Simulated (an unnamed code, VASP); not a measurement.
# Cross-check of RbAu between VASP and the unnamed code

Aim: how closely do two programs agree when they are given the same cell, functional and k mesh? The two relaxations start from unlike cells of this crystal (the structure described is the unnamed code's start), so only their ends are compared.

Calculated with the unnamed code; plane waves, with VASP 6.6.1 beside it; BLYP.

### 1. The starting structure

It takes space group Pm-3m (No. 221, cubic). Conventional cell: a = 4.098 Å, b = 4.098 Å, c = 4.098 Å, α = 90.00°, β = 90.00°, γ = 90.00°. Rb has 8 Au at 3.55 Å nearest. Nearest to Au lie 8 Rb at 3.55 Å. Farther neighbours are not listed.

### 2. VASP: relaxation of cell and atoms, BLYP

The relaxed volume is the usual yardstick between codes: in a stiff, nearly cubic crystal its relative difference is about their pressure difference at one cell divided by the bulk modulus.

Lines of VASP's logs that name or quote its potential files are left out.

Input file INCAR:

```
SYSTEM = RbAu
PREC = Accurate
ENCUT = 500
EDIFF = 1E-07
NELM = 120
ISMEAR = 0
SIGMA = 0.01
LREAL = .FALSE.
ALGO = Normal
GGA = B5
ALDAX = 1
AGGAX = 1
AGGAC = 1
ALDAC = 0
NBANDS = 16
LASPH = .TRUE.
LORBIT = 11
LWAVE = .FALSE.
LCHARG = .FALSE.
ISIF = 3
IBRION = 2
NSW = 80
EDIFFG = -0.005
GGA_COMPAT = .FALSE.
NELMIN = 4
EFERMI = MIDGAP
```

Input file POSCAR:

```
RbAu
1.0
    4.3396525416      0.0000000000      0.0000000000
    0.0000000000      4.3396525416      0.0000000000
    0.0000000000      0.0000000000      4.3396525416
Rb Au
1 1
Direct
    0.5000000000      0.5000000000      0.5000000000
    0.0000000000      0.0000000000      0.0000000000
```

Input file KPOINTS:

```
Automatic mesh
0
Gamma
8 8 8
0 0 0
```

The projector-augmented-wave data sets are Rb_sv and Au (PBE family, release 64).

Launch:

```sh
$ mpirun -np 1 vasp_std
```

Numbers of over 12 decimals in the logs are rounded to 6 here.

The log of the run:

```text
[banner, memory and clock lines left out]
running    1 mpi-ranks, on    1 nodes
 distrk:  each k-point on    1 cores,    1 groups
 distr:  one band on    1 cores,    1 groups

 POSCAR found type information on POSCAR RbAu
 POSCAR found :  2 types and       2 ions
|                                                                             |
|               ----> ADVICE to this user running VASP <----                  |
|                                                                             |
|     You enforced a specific xc type in the INCAR file but a different       |
|     [... a line on the potential file left out ...]
|     I HOPE YOU KNOW WHAT YOU ARE DOING!                                     |
|                                                                             |

 LDA part: xc-table for (Slater(with rela. corr.)+VWN5), standard interpolation
 POSCAR, INCAR and KPOINTS ok, starting setup
 FFT: planning ... GRIDC
 FFT: planning ... GRID_SOFT
 FFT: planning ... GRID
 WAVECAR not read
 entering main loop
       N       E                     dE             d eps       ncg     rms          rms(c)
DAV:   1     0.102091798224E+03    0.10209E+03   -0.88062E+03  1136   0.103E+03
DAV:   2     0.674744911587E+00   -0.10142E+03   -0.95461E+02  1464   0.208E+02
DAV:   3    -0.429732680105E+01   -0.49721E+01   -0.49591E+01  1800   0.442E+01
DAV:   4    -0.438509418367E+01   -0.87767E-01   -0.87755E-01  1512   0.404E+00
DAV:   5    -0.438716358022E+01   -0.20694E-02   -0.20694E-02  1648   0.484E-01    0.326E+00
DAV:   6    -0.430007806463E+01    0.87086E-01   -0.23068E-01  1240   0.345E+00    0.129E+00
DAV:   7    -0.427743973240E+01    0.22638E-01   -0.25868E-02  1416   0.113E+00    0.590E-01
DAV:   8    -0.427374194445E+01    0.36978E-02   -0.16650E-02  1448   0.887E-01    0.201E-01
DAV:   9    -0.427435247996E+01   -0.61054E-03   -0.14680E-03  1400   0.243E-01    0.164E-02
DAV:  10    -0.427436512707E+01   -0.12647E-04   -0.21972E-05  1584   0.284E-02    0.954E-03
DAV:  11    -0.427437274366E+01   -0.76166E-05   -0.11396E-05  1256   0.251E-02    0.244E-03
DAV:  12    -0.427437312128E+01   -0.37763E-06   -0.60315E-07  1576   0.559E-03    0.152E-03
DAV:  13    -0.427437312235E+01   -0.10637E-08   -0.52589E-08  1000   0.184E-03
   1 F= -.42743731E+01 E0= -.42743731E+01  d E =-.427437E+01
 curvature:   0.00 expect dE= 0.000E+00 dE for cont linesearch  0.000E+00
 trial: gam= 0.00000 g(F)=  0.000E+00 g(S)=  0.804E-05 ort = 0.000E+00 (trialstep = 0.100E+01)
 search vector abs. value=  0.804E-05
 bond charge predicted
       N       E                     dE             d eps       ncg     rms          rms(c)
DAV:   1    -0.427450891178E+01   -0.13579E-03   -0.22627E-03  1168   0.362E-01    0.703E-02
DAV:   2    -0.427438390356E+01    0.12501E-03   -0.47364E-04  1184   0.153E-01    0.201E-02
DAV:   3    -0.427437767409E+01    0.62295E-05   -0.13413E-05  1424   0.217E-02    0.120E-02
DAV:   4    -0.427437687754E+01    0.79655E-06   -0.85895E-06  1664   0.126E-02    0.297E-03
DAV:   5    -0.427437707895E+01   -0.20141E-06   -0.31958E-07  1168   0.417E-03    0.228E-03
DAV:   6    -0.427437730282E+01   -0.22387E-06   -0.65932E-08   760   0.200E-03    0.337E-04
DAV:   7    -0.427437730285E+01   -0.35243E-10   -0.83454E-09   704   0.624E-04
   2 F= -.42743773E+01 E0= -.42743773E+01  d E =-.418050E-05
 trial-energy change:   -0.000004  1 .order   -0.000007   -0.000008   -0.000005
 step:   2.6859(harm=  2.6859)  dis= 0.00000  next Energy=    -4.274384 (dE=-0.108E-04)
 reached required accuracy - stopping structural energy minimisation
```

Parts of OUTCAR (step 2):

```text
ion  position               nearest neighbor table
   1  0.500  0.500  0.500-   2 3.76   2 3.76   2 3.76   2 3.76   2 3.76   2 3.76   2 3.76   2 3.76

  LATTYP: Found a simple cubic cell.
 ALAT       =     4.3396525416

 Subroutine GETGRP returns: Found 48 space group operations
 (whereof 48 operations were pure point group operations)

The static configuration has the point symmetry O_h .

 Found     35 irreducible k-points:

   k-points           NKPTS =     35   k-points in BZ     NKDIM =     35   number of bands    NBANDS=     16

   dimension x,y,z NGX =    32 NGY =   32 NGZ =   32
   dimension x,y,z NGXF=    64 NGYF=   64 NGZF=   64

   ENCUT  =  500.0 eV  36.75 Ry    6.06 a.u.   7.91  7.91  7.91*2*pi/ulx,y,z

   NELECT =      20.0000    total number of electrons

 k-points in reciprocal lattice and weights: Automatic mesh
   0.00000000  0.00000000  0.00000000       0.002
   0.12500000  0.00000000  0.00000000       0.012
   0.25000000  0.00000000  0.00000000       0.012
   0.37500000  0.00000000  0.00000000       0.012
   0.50000000  0.00000000  0.00000000       0.006
   0.12500000  0.12500000  0.00000000       0.023
   0.25000000  0.12500000  0.00000000       0.047
   0.37500000  0.12500000  0.00000000       0.047
   0.50000000  0.12500000  0.00000000       0.023
[...]
0.50000000  0.50000000  0.37500000       0.012
   0.50000000  0.50000000  0.50000000       0.002

 average (electrostatic) potential at core
       1 -38.3824       2 -70.8782

 E-fermi :   1.5600

 k-point     1 :       0.0000    0.0000    0.0000
  band No.  band energies     occupation
    ...
      6      -1.1703      2.00000
      7      -1.1703      2.00000
      8      -0.8387      2.00000
      9      -0.8387      2.00000
     10      -0.8387      2.00000
     11       6.0876      0.00000
     12       6.0876      0.00000
     13       7.1835      0.00000
     14       7.1835      0.00000
     15       7.1835      0.00000
    ...

 k-point     2 :       0.1250    0.0000    0.0000
  band No.  band energies     occupation
    ...
      6      -1.1611      2.00000
      7      -1.1260      2.00000
      8      -0.8475      2.00000
      9      -0.8475      2.00000
     10      -0.8350      2.00000
     11       5.3812      0.00000
     12       6.0995      0.00000
     13       6.9752      0.00000
     14       6.9752      0.00000
     15       7.1031      0.00000
    ...

 k-point     3 :       0.2500    0.0000    0.0000
  band No.  band energies     occupation
    ...
      6      -1.1386      2.00000
      7      -0.9705      2.00000
      8      -0.8686      2.00000
      9      -0.8686      2.00000
     10      -0.8260      2.00000
     11       3.9381      0.00000
     12       6.1300      0.00000
     13       6.5750      0.00000
     14       6.5750      0.00000
     15       7.7353      0.00000
    ...

  Total       -0.0066181     -0.0066181     -0.0066181      0.0000000      0.0000000      0.0000000
  in kB       -0.1298410     -0.1298410     -0.1298410      0.0000000      0.0000000      0.0000000
  external PRESSURE =      -0.1298410 kB  Pullay stress =       0.0000000 kB

  energy-cutoff  :      500.00
  volume of cell :       81.66
      direct lattice vectors                 reciprocal lattice vectors
     4.338548837  0.000000000  0.000000000     0.230491816  0.000000000 -0.000000000
    -0.000000000  4.338548837  0.000000000    -0.000000000  0.230491816 -0.000000000
     0.000000000  0.000000000  4.338548837     0.000000000 -0.000000000  0.230491816

 POSITION                                       TOTAL-FORCE (eV/Angst)
 -----------------------------------------------------------------------------------
      2.16927      2.16927      2.16927        -0.000000      0.000000      0.000000
      0.00000      0.00000      0.00000         0.000000     -0.000000      0.000000
 -----------------------------------------------------------------------------------
    total drift:                                0.000000      0.000000     -0.000000

  FREE ENERGIE OF THE ION-ELECTRON SYSTEM (eV)
  ---------------------------------------------------
  free  energy   TOTEN  =        -4.2743773029 eV

  energy  without entropy=       -4.2743773029  energy(sigma->0) =       -4.27437730

 reached required accuracy - stopping structural energy minimisation

 total charge
# of ion       s       p       d       tot
------------------------------------------
    1        1.941   5.380   0.021   7.342
    2        0.805   0.012   8.823   9.640
--------------------------------------------------
tot          2.746   5.392   8.845  16.983

[... 3 further parts left out ...]
```

CONTCAR:

```
RbAu
   1.00000000000000
     4.3385488370529428    0.0000000000000000    0.0000000000000000
    -0.0000000000000000    4.3385488370529428    0.0000000000000000
     0.0000000000000000    0.0000000000000000    4.3385488370529428
  Rb              Au
     1     1
Direct
     0.5000000000000000    0.5000000000000000    0.5000000000000000
     0.0000000000000000    0.0000000000000000    0.0000000000000000
```

### 3. The unnamed code: relaxation of cell and atoms, BLYP

The unnamed code runs on its default PAW (the set named soft_2) files.

Its own start cell and the same functional (in two slightly different forms), mesh and smearing now go to the unnamed code, which takes its cutoff from its data sets.

Input file input.yaml:

```yaml
crystal:
  lattice:
    - [4.098, 0.0, 0.0]
    - [0.0, 4.098, 0.0]
    - [0.0, 0.0, 4.098]
  atoms:
    - { symbol: Rb, position: [0.5, 0.5, 0.5] }
    - { symbol: Au, position: [0.0, 0.0, 0.0] }
kpoints:
  mp_grid: { grid: [8, 8, 8] }
hamiltonian:
  xc: blyp
scf:
  occupations: { method: gaussian, width: 0.01 }
output:
  forces: true
  stress: true
  eigenvalues: true
relax:
  adjacent_minimum: "off"
  f_tol: 0.005
  max_steps: 60
  cell: { stress_tol: 0.03 }
```

Launch:

```sh
$ dft run input.yaml --threads 4 --pin off --max-ram 8192MiB --backend cpu --events-out ev --progress --plain --runs-dir out
```

The log of the run:

```text
Engine: dft, aarch64-unknown-linux-gnu
Pseudopotentials: kind: paw
Pseudopotential: Rb, paw, valence charge 9, recommended cutoff 420 eV (normal), Rb.paw
Pseudopotential: Au, paw, valence charge 19, recommended cutoff 420 eV (normal), Au.paw
Functional definition: BLYP
  parameter beta = 0.0042
  parameter a = 0.04918
  parameter b = 0.132
  parameter c = 0.2533
  parameter d = 0.349
  exchange = b88_x(beta = beta)
  correlation = lyp_c(a = a, b = b, c = c, d = d)
Crystal: 2 atoms, lattice volume = 68.820 Å³
Basis set: ecut = 420 eV, 1357 PW (Γ), exchange–correlation on 60×60×60 points (8 copies of the dense FFT grid, shifted against one another)
Bands: 18, of which v1, the nominal top of the filled ones, is band 14 counted from 1 (13 counted from 0)
Symmetry: 48 space group operations
Space group: Pm-3m (ITA 221), of the structure as read, at distance tolerance 4.1e-5 Å
k-points: 35 of 512
Non-local potential: Rb, projectors of the file, l = 0: 3, l = 1: 2, l = 2: 2
Non-local potential: Au, projectors of the file, l = 0: 3, l = 1: 2, l = 2: 2, l = 3: 1
PAW form: soft (Blöchl's): semilocal exchange-correlation on the pseudo side does not see the compensation charge
PAW frozen core: Rb, regenerated for the run's functional, and the local potential with it (the file was generated under x = pbe(κ = 0.804, μ = 0.219515), c = pbe(β = 0.066725))
PAW frozen core: Au, regenerated for the run's functional, and the local potential with it (the file was generated under x = pbe(κ = 0.804, μ = 0.219515), c = pbe(β = 0.066725))
PAW one-centre angular grid: Rb, 110 points (default); XC on 64 Gauss nodes
PAW one-centre angular grid: Au, 590 points (default); XC on 64 Gauss nodes
Initial density: superposition of atomic densities (neutral atoms: chi_scale 0, normalization atom), corrected by the library's trained network
Initial wavefunctions: pseudopotential atomic-orbital guess
Functional: x = b88, c = lyp
SCF iter   1: F=—  HF=-16456.786027 eV  |F-HF|=—  |Δ(HF+E_count)|=         —  Δρ=2.99e-3  dr2=4.31e-3  ethr=1.77e-3  ⟨swp⟩=6.1  Hψ=3302  notcnv=0
preconditioner: auto → Resta (q_TF=auto, 2.349 Å⁻¹)  ε∞=4.9  [insulator: Δε(μ)=0.458 eV  Ē_g=9.580 eV  σ=0.010 eV  W_gap=1.00  n_scr=18 (ndim 8)  ℏωp=19.0 eV  f_vac=0.019  D(μ)=0.00/eV (n_scr^D=0)  ε∞_Penn≈4.9]
SCF iter   2: F=—  HF=-16456.787096 eV  |F-HF|=—  |Δ(HF+E_count)|=   1.07e-3  Δρ=1.66e-3  dr2=1.33e-3  ethr=1.54e-5  ⟨swp⟩=2.5  Hψ=1268  notcnv=0
SCF iter   3: F=—  HF=-16456.787047 eV  |F-HF|=—  |Δ(HF+E_count)|=   4.88e-5  Δρ=4.20e-4  dr2=2.48e-4  ethr=4.74e-6  ⟨swp⟩=2.0  Hψ=1120  notcnv=0
SCF iter   4: F=—  HF=-16456.787000 eV  |F-HF|=—  |Δ(HF+E_count)|=   4.78e-5  Δρ=1.69e-4  dr2=4.58e-5  ethr=8.85e-7  ⟨swp⟩=2.2  Hψ=871  notcnv=0
SCF iter   5: F=—  HF=-16456.787014 eV  |F-HF|=—  |Δ(HF+E_count)|=   1.43e-5  Δρ=9.51e-5  dr2=9.71e-6  ethr=1.64e-7  ⟨swp⟩=2.0  Hψ=1054  notcnv=0
SCF iter   6: F=—  HF=-16456.787012 eV  |F-HF|=—  |Δ(HF+E_count)|=   1.60e-6  Δρ=3.65e-5  dr2=1.32e-6  ethr=3.47e-8  ⟨swp⟩=2.5  Hψ=878  notcnv=0
SCF iter   7: F=-16456.787012 eV  HF=-16456.787012 eV  |F-HF|=1.15e-8  |Δ(HF+E_count)|=   9.71e-8  Δρ=3.29e-6  dr2=8.01e-9  ethr=3.57e-10  ⟨swp⟩=3.5  Hψ=2572  notcnv=0
SCF 1 converged in 7 iterations: F = -16456.787012 eV  dr2 = 8.01e-9
  greatest PAW one-centre occupation: 1.001 electrons in one spin orbital (limit 2), on the Au atom at site 1 (counted from 0), in its partial waves of l = 0
relax step   1: F+E_penalty+E_count = -16456.78701224 eV  Δ(F+E_penalty+E_count) = +0.000e0 eV  max|allowed force component| = 3.813e-30 eV/Å  Δτ_max = 0.0000 Å  P = +2.477 GPa  Ω = 68.820 Å³  (7 SCF iters, dr2 threshold 1.00e-7 eV, accepted)
[...]
relax step   2: F+E_penalty+E_count = -16456.83832867 eV  Δ(F+E_penalty+E_count) = -5.132e-2 eV  max|allowed force component| = 1.578e-30 eV/Å  Δτ_max = 0.0000 Å  P = +1.339 GPa  Ω = 73.232 Å³  energy of the carried Pulay correction = -3.474e-4 eV  (6 SCF iters, dr2 threshold 2.00e-7 eV, accepted)
[...]
relax step   3: F+E_penalty+E_count = -16456.86666792 eV  Δ(F+E_penalty+E_count) = -2.834e-2 eV  max|allowed force component| = 1.035e-30 eV/Å  Δτ_max = 0.0000 Å  P = +0.280 GPa  Ω = 79.202 Å³  energy of the carried Pulay correction = -7.845e-4 eV  (7 SCF iters, dr2 threshold 2.00e-7 eV, accepted)
[...]
relax step   4: F+E_penalty+E_count = -16456.86828531 eV  Δ(F+E_penalty+E_count) = -1.617e-3 eV  max|allowed force component| = 3.155e-30 eV/Å  Δτ_max = 0.0000 Å  P = -0.017 GPa  Ω = 81.422 Å³  energy of the carried Pulay correction = -9.383e-4 eV  (6 SCF iters, dr2 threshold 1.96e-7 eV, accepted)
[...]
relax step   5: F+E_penalty+E_count = -16456.86888514 eV  Δ(F+E_penalty+E_count) = -5.998e-4 eV  max|allowed force component| = 1.223e-29 eV/Å  Δτ_max = 0.0000 Å  P = -0.017 GPa  Ω = 81.422 Å³  stress off target by 1.72e-2 GPa  SCF on the basis re-selected at this cell (its energy is not comparable with the rows above)  (8 SCF iters)
basis re-selected at this cell: Δ(F+E_penalty+E_count) = -5.998e-4 eV, ΔP = -0.000 GPa vs the last step (what re-selecting the basis moved, of the pressure what is left beyond the Pulay correction that the steps carried, after the strain that the cell walked since its last selection, with what the two solves' SCF thresholds leave and, on support functions, any second-order correction that the steps lacked; it is no m [...]
SCF converged after 8 iterations
Free energy (F): -16456.868885 eV
Harris-Foulkes:  -16456.868885 eV  (|F-HF|=0.00e0)
Internal energy: -16456.868885 eV  (E = F + TS)
E sigma→0 (E₀):  -16456.868885 eV
Fermi energy:    6.028541 eV
--- Per-component energies (eV) ---
  E_band       = -523.488674
  E_kinetic    = 800.358368
  E_local      = -3714.326376  (includes V_loc(G=0)·N_el)
  E_nonlocal   = 244.453201
  E_hartree    = 1474.800600
  E_xc         = -354.162313
  E_vxc        = -405.281747  (∫ρ·V_xc dr)
  E_paw        = -12369.400999  (= ΣΔE_a)
  E_vpaw       = -398.294772  (= ΣTr[D̂ρ^β])
  E_aug_tail   = 0.001318  (compensation charges beyond the density's cutoff)
  E_ewald      = -2538.812461
  E_core_change = 0.219777  (= ΣΔE_core)
  E_smearing   = -0.000000  (= −TS)
  E_closure    = 0.000000  (closes the sum)
  Σ components = -16456.868885   (vs F -16456.868885, Δ=0.00e0)
--- Forces (eV/Å), atoms counted from 1 ---
  atom   1  Rb     0.00000000     0.00000000     0.00000000
  atom   2  Au     0.00000000     0.00000000     0.00000000
  max |Σ_I F_I| component: 2.60e-29 eV/Å
--- Stress (GPa, compression-positive) ---
       -0.017157       0.000000       0.000000
        0.000000      -0.017157      -0.000000
        0.000000      -0.000000      -0.017157
  P = ⅓ Tr σ = -0.0172 GPa (-0.172 kbar)
--- Band table (eV; the first three rows and the last of 35) ---
  k-point 0: bands = [... 10 lower, 3.3151, 3.6481, 3.6481, 3.6481, 10.5833, 10.5833, 11.6681, 11.6681]
  k-point 1: bands = [... 10 lower, 3.3595, 3.6392, 3.6392, 3.6518, 9.8687, 10.5953, 11.4627, 11.4627]
  k-point 2: bands = [... 10 lower, 3.5135, 3.6180, 3.6180, 3.6606, 8.4186, 10.6259, 11.0663, 11.0663]
  k-point 34: bands = [... 10 lower, 3.4919, 3.8418, 3.8418, 5.6217, 7.8645, 7.8645, 7.8645, 13.3453]
--- Relaxed structure (4 steps of the walk, 4 accepted, 1 SCFs on fresh bases) ---
  F+E_penalty+E_count = -16456.86888514 eV   max|allowed force component| = 1.223e-29 eV/Å   (the final SCF, on the basis selected at the relaxed cell)
  cell:  # Å, volume = 81.4217 Å³
    - [4.334244, 0, 0]
    - [0, 4.334244, 0.0]
    - [0, 0.0, 4.334244]
  atoms:
    - { symbol: Rb, position: [0.500000, 0.500000, 0.500000] }
    - { symbol: Au, position: [0, 0, 0] }
```

It took 3.4 s on 4 threads of Arm Neoverse V2, shared host; peak memory 0.38 GiB.

In the SCF lines HF is the Harris–Foulkes energy and dr2 the Hartree energy of the density residual, in eV; the loop may stop once dr2 is under the threshold and the program's other checks hold. Hψ counts applications of the Hamiltonian.

### 4. Differences

Known differences besides the potentials themselves: the data sets hold 28 valence electrons in the unnamed code (on its default PAW (the set named soft_2) files) and 20 in VASP; the cutoff is 420 eV in the unnamed code and 500 eV in VASP; the unnamed code makes its cores anew for this functional, VASP keeps those of its PBE data sets; VASP's log shows a relativistic correction to its local exchange, the unnamed code's none; the unnamed code adds a Pulay correction to the stress that steers its cell, VASP none. Total energies have different zeros and are not compared.

Compared:

```
                                         quantity  unnamed  VASP  difference
                                      volume (Å³)   81.42  81.66     -0.30 %
edge a after relaxation, in the typed setting (Å)   4.334  4.338     -0.10 %
```

### 5. Summary of results

| Property | Result |
| --- | --- |
| difference in volume (relaxation of cell and atoms, BLYP) | -0.30 % |

What this shows: The difference in volume is -0.30 % (relaxation of cell and atoms, BLYP), within the 1.2 % picked in this series as the mark of a large difference, as far as the stopping tolerances let one tell. The data sets hold unlike numbers of valence electrons (28 in the unnamed code and 20 in VASP), so part of the differences may come from the potentials. 1 further pair of this series is not shown here. How closely two codes agree says nothing of how well the functional describes the real material.

[Lines on the potential files, build, host, timing and source positions are cut from VASP's logs without a mark.]

[Logs are printed without paths, hosts, clocks, repeated set-up lines and the standing remarks that a program may print on its own settings, such as how far it seeks lower states.]

[Hosts, paths, dates, database ids (printed as entryN), source tags and the programs' standing remarks are cut or masked in the printed files.]

[VASP runs that did not converge can be left out without a line of their own.]
